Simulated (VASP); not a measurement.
# GaMo17HS36 (a cell with a defect) in VASP: single point with PBE

Aim: the single point of GaMo17HS36 (a cell with a defect) with PBE.

Program: VASP 6.6.1. These are calculated values, not measurements. Logs are shortened: lines on timing, memory, paths and dates and some standing lists are left out, and cuts for length are marked.

## Step 1: The cell of the first run

The cell holds a defect, 55 atoms: a = 9.367 Å, b = 9.367 Å, c = 12.083 Å, α = 90.00°, β = 90.00°, γ = 120.00°.

## Step 2: Single point, PBE

The input, INCAR:

```
PREC = Accurate ; ENCUT = 400
EDIFF = 1E-6 ; ISMEAR = 0
SIGMA = 0.01 ; LREAL = Auto
LASPH = True ; NELM = 120
ALGO = Normal ; ISIF = 2
LWAVE = False ; LCHARG = False
GGA = PE ; NBANDS = 267
GGA_COMPAT = False
```

The input, KPOINTS:

```
Automatic mesh
0
Gamma
  1 1 1
  0.25 0.25 0.25
```

The input, POSCAR:

```
GaMo17HS36
1.0
    9.3669867963      0.0000000847      0.0000000000
   -4.6834934715      8.1120484801      0.0000000000
    0.0000000000      0.0000000000     12.0827026882
Mo S Ga H
17 36 1 1
Direct
    0.2209307136      0.1105276194      0.2495202808
    0.1031977026      0.2098345714      0.7462043362
    0.2207268803      0.4444430102      0.2491216733
    0.1069948553      0.5559588438      0.7469693067
    0.2208428191      0.7783287763      0.2494479451
    0.1103948492      0.8865171887      0.7500113810
    0.5538440963      0.1110832804      0.2498479798
    0.4431723776      0.2119535558      0.7531940843
    0.5538590973      0.4443451127      0.2494574256
    0.5538896861      0.7777921447      0.2493588751
    0.4443660875      0.8928017893      0.7521269950
    0.8867700594      0.1107585779      0.2493756057
    0.7795028896      0.2210561514      0.7502870377
    0.8868485290      0.4443895909      0.2493203587
    0.7834053303      0.5520147727      0.7532455210
    0.8873966068      0.7776912325      0.2502419151
    0.7841164541      0.8965545653      0.7523233616
    0.2233907827      0.1076409857      0.6185766569
    0.1094640821      0.2203809644      0.3789153860
    0.2197382902      0.1084755580      0.8810531702
    0.1102083312      0.2215596035      0.1188014309
    0.2132597868      0.4364408941      0.6144831630
    0.1094323730      0.5559485322      0.3790772616
    0.2230962465      0.4401174079      0.8702446155
    0.1099647836      0.5554410299      0.1185425108
    0.2232732194      0.7780608632      0.6187477906
    0.1100167598      0.8883783962      0.3806954013
    0.2209265237      0.7745501361      0.8805991089
    0.1095888886      0.8882723803      0.1187401950
    0.5557773828      0.1102205806      0.6190306936
    0.4434995745      0.2221722329      0.3805844013
    0.5583844056      0.1101620737      0.8837502421
    0.4431404312      0.2213498234      0.1189362685
    0.5493097431      0.4415131011      0.6314796237
    0.4431908347      0.5552065941      0.3801387059
    0.5668190700      0.4289049685      0.8917655028
    0.4434091522      0.5553011861      0.1183712129
    0.5550739828      0.7767973617      0.6288402438
    0.4432926912      0.8883807632      0.3804806770
    0.5687876960      0.8013081865      0.8901118707
    0.4430691654      0.8888108011      0.1188778616
    0.8834426302      0.1061657750      0.6167378615
    0.7763111095      0.2219067225      0.3803723156
    0.8942391492      0.1165273260      0.8832954160
    0.7762627340      0.2219649170      0.1186700963
    0.8849208117      0.4426459049      0.6180183730
    0.7758847819      0.5545077744      0.3807874724
    0.8945472230      0.4427726926      0.8823474723
    0.7768814881      0.5558464208      0.1191020445
    0.8842563477      0.7739157333      0.6212003498
    0.7758298963      0.8880535003      0.3805112079
    0.8887361008      0.7762368867      0.8819833435
    0.7771998739      0.8883239369      0.1192151429
    0.4767009272      0.5705289105      0.7790647810
    0.0997842922      0.3808748780      0.5310252780
```

Potentials or basis: VASP PAW PBE potentials, release 64 (Mo_sv, S, Ga_d, H).

Started as:

```bash
$ cat potpaw_PBE.64/Mo_sv/POTCAR potpaw_PBE.64/S/POTCAR potpaw_PBE.64/Ga_d/POTCAR potpaw_PBE.64/H/POTCAR > POTCAR
$ mpirun -np 1 vasp_std > vasp.out
```

OUTCAR:

```text
PREC = Accurate
   ENCUT = 400
   EDIFF = 1E-6
   ISMEAR = 0
   LREAL = Auto
   LASPH = True
   NELM = 120
   ISIF = 2
   GGA = PE

 ion  position               nearest neighbor table
   1  0.221  0.111  0.250-  19 2.38  21 2.39  33 2.40  29 2.40  27 2.40  31 2.40   5 3.11   7 3.12
                            16 3.12   9 3.12   3 3.13  12 3.13
   2  0.103  0.210  0.746-  44 2.37  42 2.37  18 2.37  24 2.40  20 2.41  22 2.43  17 2.96   6 3.06
                            13 3.09   8 3.18   4 3.22
   3  0.221  0.444  0.249-  25 2.39  23 2.39  21 2.40  37 2.40  35 2.40  19 2.40   9 3.12  10 3.12
                            12 3.13   5 3.13  14 3.13   1 3.13
   4  0.107  0.556  0.747-  26 2.38  48 2.38  46 2.38  28 2.40  24 2.40  22 2.43  15 3.01   6 3.08
                            13 3.10  11 3.16   2 3.22
   5  0.221  0.778  0.249-  23 2.39  29 2.39  27 2.39  41 2.40  39 2.40  25 2.40   1 3.11   7 3.12
                            16 3.12  10 3.12   3 3.13  14 3.13
   6  0.110  0.887  0.750-  26 2.40  18 2.40  28 2.40  20 2.40  52 2.40  50 2.41   2 3.06   4 3.08
                             8 3.08  15 3.10  11 3.10  17 3.10
   7  0.554  0.111  0.250-  33 2.39  31 2.39  43 2.40  39 2.40  41 2.40  45 2.40   1 3.12   5 3.12
                            12 3.12  14 3.12   9 3.12  10 3.12
   8  0.443  0.212  0.753-  32 2.36  34 2.37  30 2.38  20 2.38  18 2.41  36 2.43  11 3.00   6 3.08
                            13 3.11   2 3.18  15 3.19
   9  0.554  0.444  0.249-  35 2.39  37 2.39  49 2.40  31 2.40  33 2.40  47 2.40  14 3.12   3 3.12
[... 51 lines left out ...]
  52  0.889  0.776  0.882-  15 2.39   6 2.40  17 2.41
  53  0.777  0.888  0.119-  16 2.39  12 2.39  10 2.40
  54  0.477  0.571  0.779-  40 2.31  36 2.33  24 2.33  34 2.43  38 2.48  15 2.98  17 2.99  11 3.20

  55  0.100  0.381  0.531-  22 1.37

  LATTYP: Found a hexagonal cell.
 ALAT       =     9.3669867963
 C/A-ratio  =     1.2899241721

  Lattice vectors:

 A1 = (   9.3669867963,   0.0000000847,   0.0000000000)
 A2 = (  -4.6834934715,   8.1120484801,   0.0000000000)
 A3 = (   0.0000000000,   0.0000000000,  12.0827026882)

Analysis of symmetry for initial positions (statically):
=====================================================================
 Subroutine PRICEL returns:
 Original cell was already a primitive cell.

 Routine SETGRP: Setting up the symmetry group for a
 hexagonal supercell.

 Subroutine GETGRP returns: Found  1 space group operations
 (whereof  1 operations were pure point group operations)
 out of a pool of 24 trial point group operations.

The static configuration has the point symmetry C_1 .

Analysis of symmetry for dynamics (positions and initial velocities):
=====================================================================
 Subroutine PRICEL returns:
 Original cell was already a primitive cell.

 Routine SETGRP: Setting up the symmetry group for a
 hexagonal supercell.

 Subroutine GETGRP returns: Found  1 space group operations
 (whereof  1 operations were pure point group operations)
 out of a pool of 24 trial point group operations.

The dynamic configuration has the point symmetry C_1 .

 Subroutine INISYM returns: Found  1 space group operations
 (whereof  1 operations are pure point group operations),
 and found     1 'primitive' translations

----------------------------------------------------------------------------------------

                                     Primitive cell

  volume of cell :     918.1096

  direct lattice vectors                    reciprocal lattice vectors
     9.366986796  0.000000085  0.000000000     0.106757917  0.061636713  0.000000000
    -4.683493472  8.112048480  0.000000000    -0.000000001  0.123273424  0.000000000
     0.000000000  0.000000000 12.082702688     0.000000000  0.000000000  0.082762940

  length of vectors
     9.366986796  9.366986796 12.082702688     0.123273424  0.123273424  0.082762940

  position of ions in fractional coordinates (direct lattice)
     0.220930714  0.110527619  0.249520281
     0.103197703  0.209834571  0.746204336
     0.220726880  0.444443010  0.249121673
     0.106994855  0.555958844  0.746969307
     0.220842819  0.778328776  0.249447945
     0.110394849  0.886517189  0.750011381
[... 47 lines left out ...]
     0.476700927  0.570528911  0.779064781
     0.099784292  0.380874878  0.531025278

  ion indices of the primitive-cell ions
   primitive index   ion index
                 1           1
                 2           2
                 3           3
                 4           4
                 5           5
                 6           6
[... 47 lines left out ...]
                54          54
                55          55

----------------------------------------------------------------------------------------

 KPOINTS: Automatic mesh

Automatic generation of k-mesh.
 Grid dimensions read from file:
 generate k-points for:    1    1    1

 Generating k-lattice:

  Cartesian coordinates                     Fractional coordinates (reciprocal lattice)
     0.106757917  0.061636713  0.000000000     1.000000000  0.000000000  0.000000000
    -0.000000001  0.123273424  0.000000000     0.000000000  1.000000000  0.000000000
     0.000000000  0.000000000  0.082762940     0.000000000  0.000000000  1.000000000

  Length of vectors
     0.123273424  0.123273424  0.082762940

  Shift w.r.t. Gamma in fractional coordinates (k-lattice)
     0.250000000  0.250000000  0.250000000

 Subroutine IBZKPT returns following result:
 ===========================================

 Found      6 irreducible k-points:

 Following reciprocal coordinates:
            Coordinates               Weight
  0.250000  0.250000  0.250000      2.000000
 -0.250000  0.500000  0.250000      2.000000
  0.500000  0.250000  0.250000      2.000000
 -0.250000 -0.250000  0.250000      2.000000
  0.250000  0.500000  0.250000      2.000000
  0.500000 -0.250000  0.250000      2.000000
   k-points           NKPTS =      6   k-points in BZ     NKDIM =      6   number of bands    NBANDS=    267
   number of dos      NEDOS =    301   number of ions     NIONS =     55
   total plane-waves  NPLWV = 327680
   dimension x,y,z NGX =    64 NGY =   64 NGZ =   80
   dimension x,y,z NGXF=   128 NGYF=  128 NGZF=  160
   ions per type =              17  36   1   1
   NGX,Y,Z   is equivalent  to a cutoff of  11.36, 11.36, 11.01 a.u.
   NGXF,Y,Z  is equivalent  to a cutoff of  22.72, 22.72, 22.01 a.u.
 SYSTEM =  unknown system
   PREC   = accura    normal or accurate (medium, high low for compatibility)
   ISTART =      0    job   : 0-new  1-cont  2-samecut
   ICHARG =      2    charge: 1-file 2-atom 10-const
   ISPIN  =      1    spin polarized calculation?
   LNONCOLLINEAR =      F non collinear calculations
   LSORBIT =      F    spin-orbit coupling
   LASPH  =      T    aspherical Exc in radial PAW
   ENCUT  =  400.0 eV  29.40 Ry    5.42 a.u.  15.28 15.28 19.70*2*pi/ulx,y,z
   NELM   =    120;   NELMIN=  2; NELMDL= -5     # of ELM steps
   EDIFF  = 0.1E-05   stopping-criterion for ELM
   LREAL  =      T    real-space projection
   EDIFFG = 0.1E-04   stopping-criterion for IOM
   NSW    =      0    number of steps for IOM
   IBRION =     -1    ionic relax: 0-MD 1-quasi-New 2-CG
   NFREE  =      0    steps in history (QN), initial steepest desc. (CG)
   ISIF   =      2    stress and relaxation
   ISYM   =      2    0-nonsym 1-usesym 2-fastsym
   POTIM  = 0.5000    time-step for ionic-motion
   TEBEG  =    0.0;   TEEND  =   0.0 temperature during run
   PSTRESS=    0.0 pullay stress
   NELECT =     468.0000    total number of electrons
   NUPDOWN=      -1.0000    fix difference up-down
   EMIN   =  10.00;   EMAX   =-10.00  energy-range for DOS
   EFERMI =   0.00;   METHOD = LEGACY
   ISMEAR =     0;   SIGMA  =   0.01  broadening in eV -4-tet -1-fermi 0-gaus
   EFERMI_NEDOS =   21; number of points for ismear=-14 and -15
   IALGO  =     38    algorithm
   IMIX   =      4    mixing-type and parameters
     AMIX     =   0.40;   BMIX     =  1.00
     AMIX_MAG =   1.60;   BMIX_MAG =  1.00
  volume/ion in A,a.u.               =      16.69       112.65
  Fermi-wavevector in a.u.,A,eV,Ry     =   1.307752  2.471292 23.268878  1.710214
  Thomas-Fermi vector in A             =   2.438465
   LORBIT       =      0    0 simple, 1 ext, 2 COOP (PROOUT), +10 PAW based schemes
   GGA     = PE    functional components
   LHFCALC =     F    Hartree Fock is set to
   AEXX    =    0.0000 exact exchange contribution
   IVDW    =     0    specifies the selected vdW correction
   LEPSILON=     F    determine dielectric tensor
   LRPA    =     F    only Hartree local field effects (RPA)
 non-spin polarized calculation
 Gauss-broadening in eV      SIGMA  =   0.01
  energy-cutoff  :      400.00
  volume of cell :      918.11
 maximum number of plane-waves:     16670
 NGX is ok and might be reduce to    64
   NGX = 31   NGY = 31   NGZ = 39

 number of electron     468.0000059 magnetization

 Free energy of the ion-electron system (eV)
  ---------------------------------------------------
  ext. energy  EPLUGINS =         0.00000000
  ---------------------------------------------------
  free energy    TOTEN  =      -381.58440589 eV

  energy without entropy =     -381.58440589  energy(sigma->0) =     -381.58440589

 E-fermi :   7.8992     XC(G=0): -11.1131

 val. band max:        7.8321247123   @ k =   0.5000  -0.2500   0.2500
 cond. band min:       8.0072929912   @ k =   0.5000   0.2500   0.2500
 fundamental gap:      0.1751682789
 Fermi energy:         7.8991701953

 k-point     1 :       0.2500    0.2500    0.2500
  band No.  band energies     occupation
      1     -53.4681      2.00000
      2     -53.4585      2.00000
      3     -53.4545      2.00000
      4     -53.4389      2.00000
      5     -53.4362      2.00000
      6     -53.4342      2.00000
[... 1483 lines left out ...]
    245       9.6952      0.00000
    246       9.7254      0.00000
 [bands above 246 left out]

------------------------ aborting loop because EDIFF is reached ----------------------------------------

  FORCE on cell =-STRESS in cart. coord.  units (eV):
  Direction    XX          YY          ZZ          XY          YZ          ZX
  --------------------------------------------------------------------------------------
  -------------------------------------------------------------------------------------
  Total       43.7786324     45.6338650     23.1965377     -1.8261392      0.6616454      1.0448419
  in kB       76.3973398     79.6348742     40.4798797     -3.1867641      1.1546261      1.8233357
  external PRESSURE =      65.5040312 kB  Pullay stress =       0.0000000 kB

 VOLUME and BASIS-vectors are now :
 -----------------------------------------------------------------------------
  energy-cutoff  :      400.00
  volume of cell :      918.11
      direct lattice vectors                 reciprocal lattice vectors
     9.366986796  0.000000085  0.000000000     0.106757917  0.061636713  0.000000000
    -4.683493472  8.112048480  0.000000000    -0.000000001  0.123273424  0.000000000
     0.000000000  0.000000000 12.082702688     0.000000000  0.000000000  0.082762940

 POSITION                                       TOTAL-FORCE (eV/Angst)
 -----------------------------------------------------------------------------------
      1.55180      0.89661      3.01488         0.108529     -0.064047      0.002136
     -0.01611      1.70219      9.01617         0.066659      0.129002      0.089848
     -0.01400      3.60534      3.01006         0.112904     -0.050522     -0.004544
     -1.60161      4.50997      9.02541        -0.251722     -0.046228     -0.022953
     -1.57667      6.31384      3.01401         0.104913     -0.069535     -0.001182
     -3.11793      7.19147      9.06216        -0.000745      0.002552      0.017253
[... 47 lines left out ...]
      1.79318      4.62816      9.41321         0.068357      0.013292      0.001326
     -0.84915      3.08968      6.41622         0.021217      0.034357      0.055989
 -----------------------------------------------------------------------------------
    total drift:                                0.000188     -0.000396      0.000312

  FREE ENERGIE OF THE ION-ELECTRON SYSTEM (eV)
  ---------------------------------------------------
  free  energy   TOTEN  =      -381.5844058887 eV

  energy  without entropy=     -381.5844058887  energy(sigma->0) =     -381.58440589
```

It took 46 min on 1 thread of AMD EPYC 7R13 (Zen 3), shared host; peak memory 1.1 GiB.

Results:

```
Free energy            : -381.5844 eV
Pressure               : 6.6 GPa
Largest force          : 0.257 eV/Å
Band gap on the k mesh : 0.18 eV
```

Forces on the atoms (eV/Å):
```
Mo   0.109 -0.064  0.002
Mo   0.067  0.129  0.090
Mo   0.113 -0.051 -0.005
Mo  -0.252 -0.046 -0.023
Mo   0.105 -0.070 -0.001
Mo  -0.001  0.003  0.017
Mo   0.111 -0.068 -0.009
Mo  -0.086  0.134  0.038
Mo   0.111 -0.061 -0.007
Mo   0.106 -0.067  0.009
Mo  -0.066  0.150  0.039
Mo   0.113 -0.060 -0.002
Mo  -0.124  0.072  0.036
Mo   0.107 -0.061  0.015
Mo  -0.101  0.000 -0.065
Mo   0.109 -0.067 -0.009
Mo   0.064 -0.092  0.069
S    0.014 -0.034  0.013
S   -0.053  0.025 -0.006
S    0.038 -0.035 -0.047
S   -0.073  0.027 -0.009
S   -0.039  0.025 -0.118
S   -0.047  0.033 -0.018
S   -0.015  0.102 -0.016
S   -0.043  0.023  0.018
S    0.054 -0.017 -0.025
S   -0.049  0.033 -0.010
S    0.052 -0.019  0.016
S   -0.047  0.026  0.010
S    0.040 -0.039  0.022
S   -0.059  0.019 -0.016
S    0.057 -0.014 -0.035
S   -0.067  0.021  0.030
S    0.123 -0.061  0.051
S   -0.056  0.030 -0.018
S    0.033 -0.050 -0.119
S   -0.053  0.022  0.017
S   -0.125 -0.057  0.000
S   -0.046  0.030 -0.013
S   -0.104 -0.015  0.035
S   -0.053  0.028  0.022
S    0.037  0.007 -0.051
S   -0.027  0.025 -0.014
S    0.016 -0.076 -0.028
S   -0.033  0.008  0.014
S    0.016 -0.016  0.018
S   -0.061  0.044 -0.029
S    0.087 -0.041  0.021
S   -0.041  0.034  0.026
S    0.037 -0.017  0.014
S   -0.054  0.047  0.004
S    0.025  0.026 -0.018
S   -0.059  0.028  0.006
Ga   0.068  0.013  0.001
H    0.021  0.034  0.056
```

Stress tensor (GPa, compression positive):
```
 7.64 -0.32  0.18
-0.32  7.96  0.12
 0.18  0.12  4.05
```

Levels at points of the mesh, in eV from the valence-band top:
```tsv
k point	band 231	band 232	band 233	band 234	band 235	band 236	band 237	band 238
(0.25, 0.25, 0.25)	-0.67	-0.54	-0.20	0.00	0.20	1.23	1.29	1.38
```
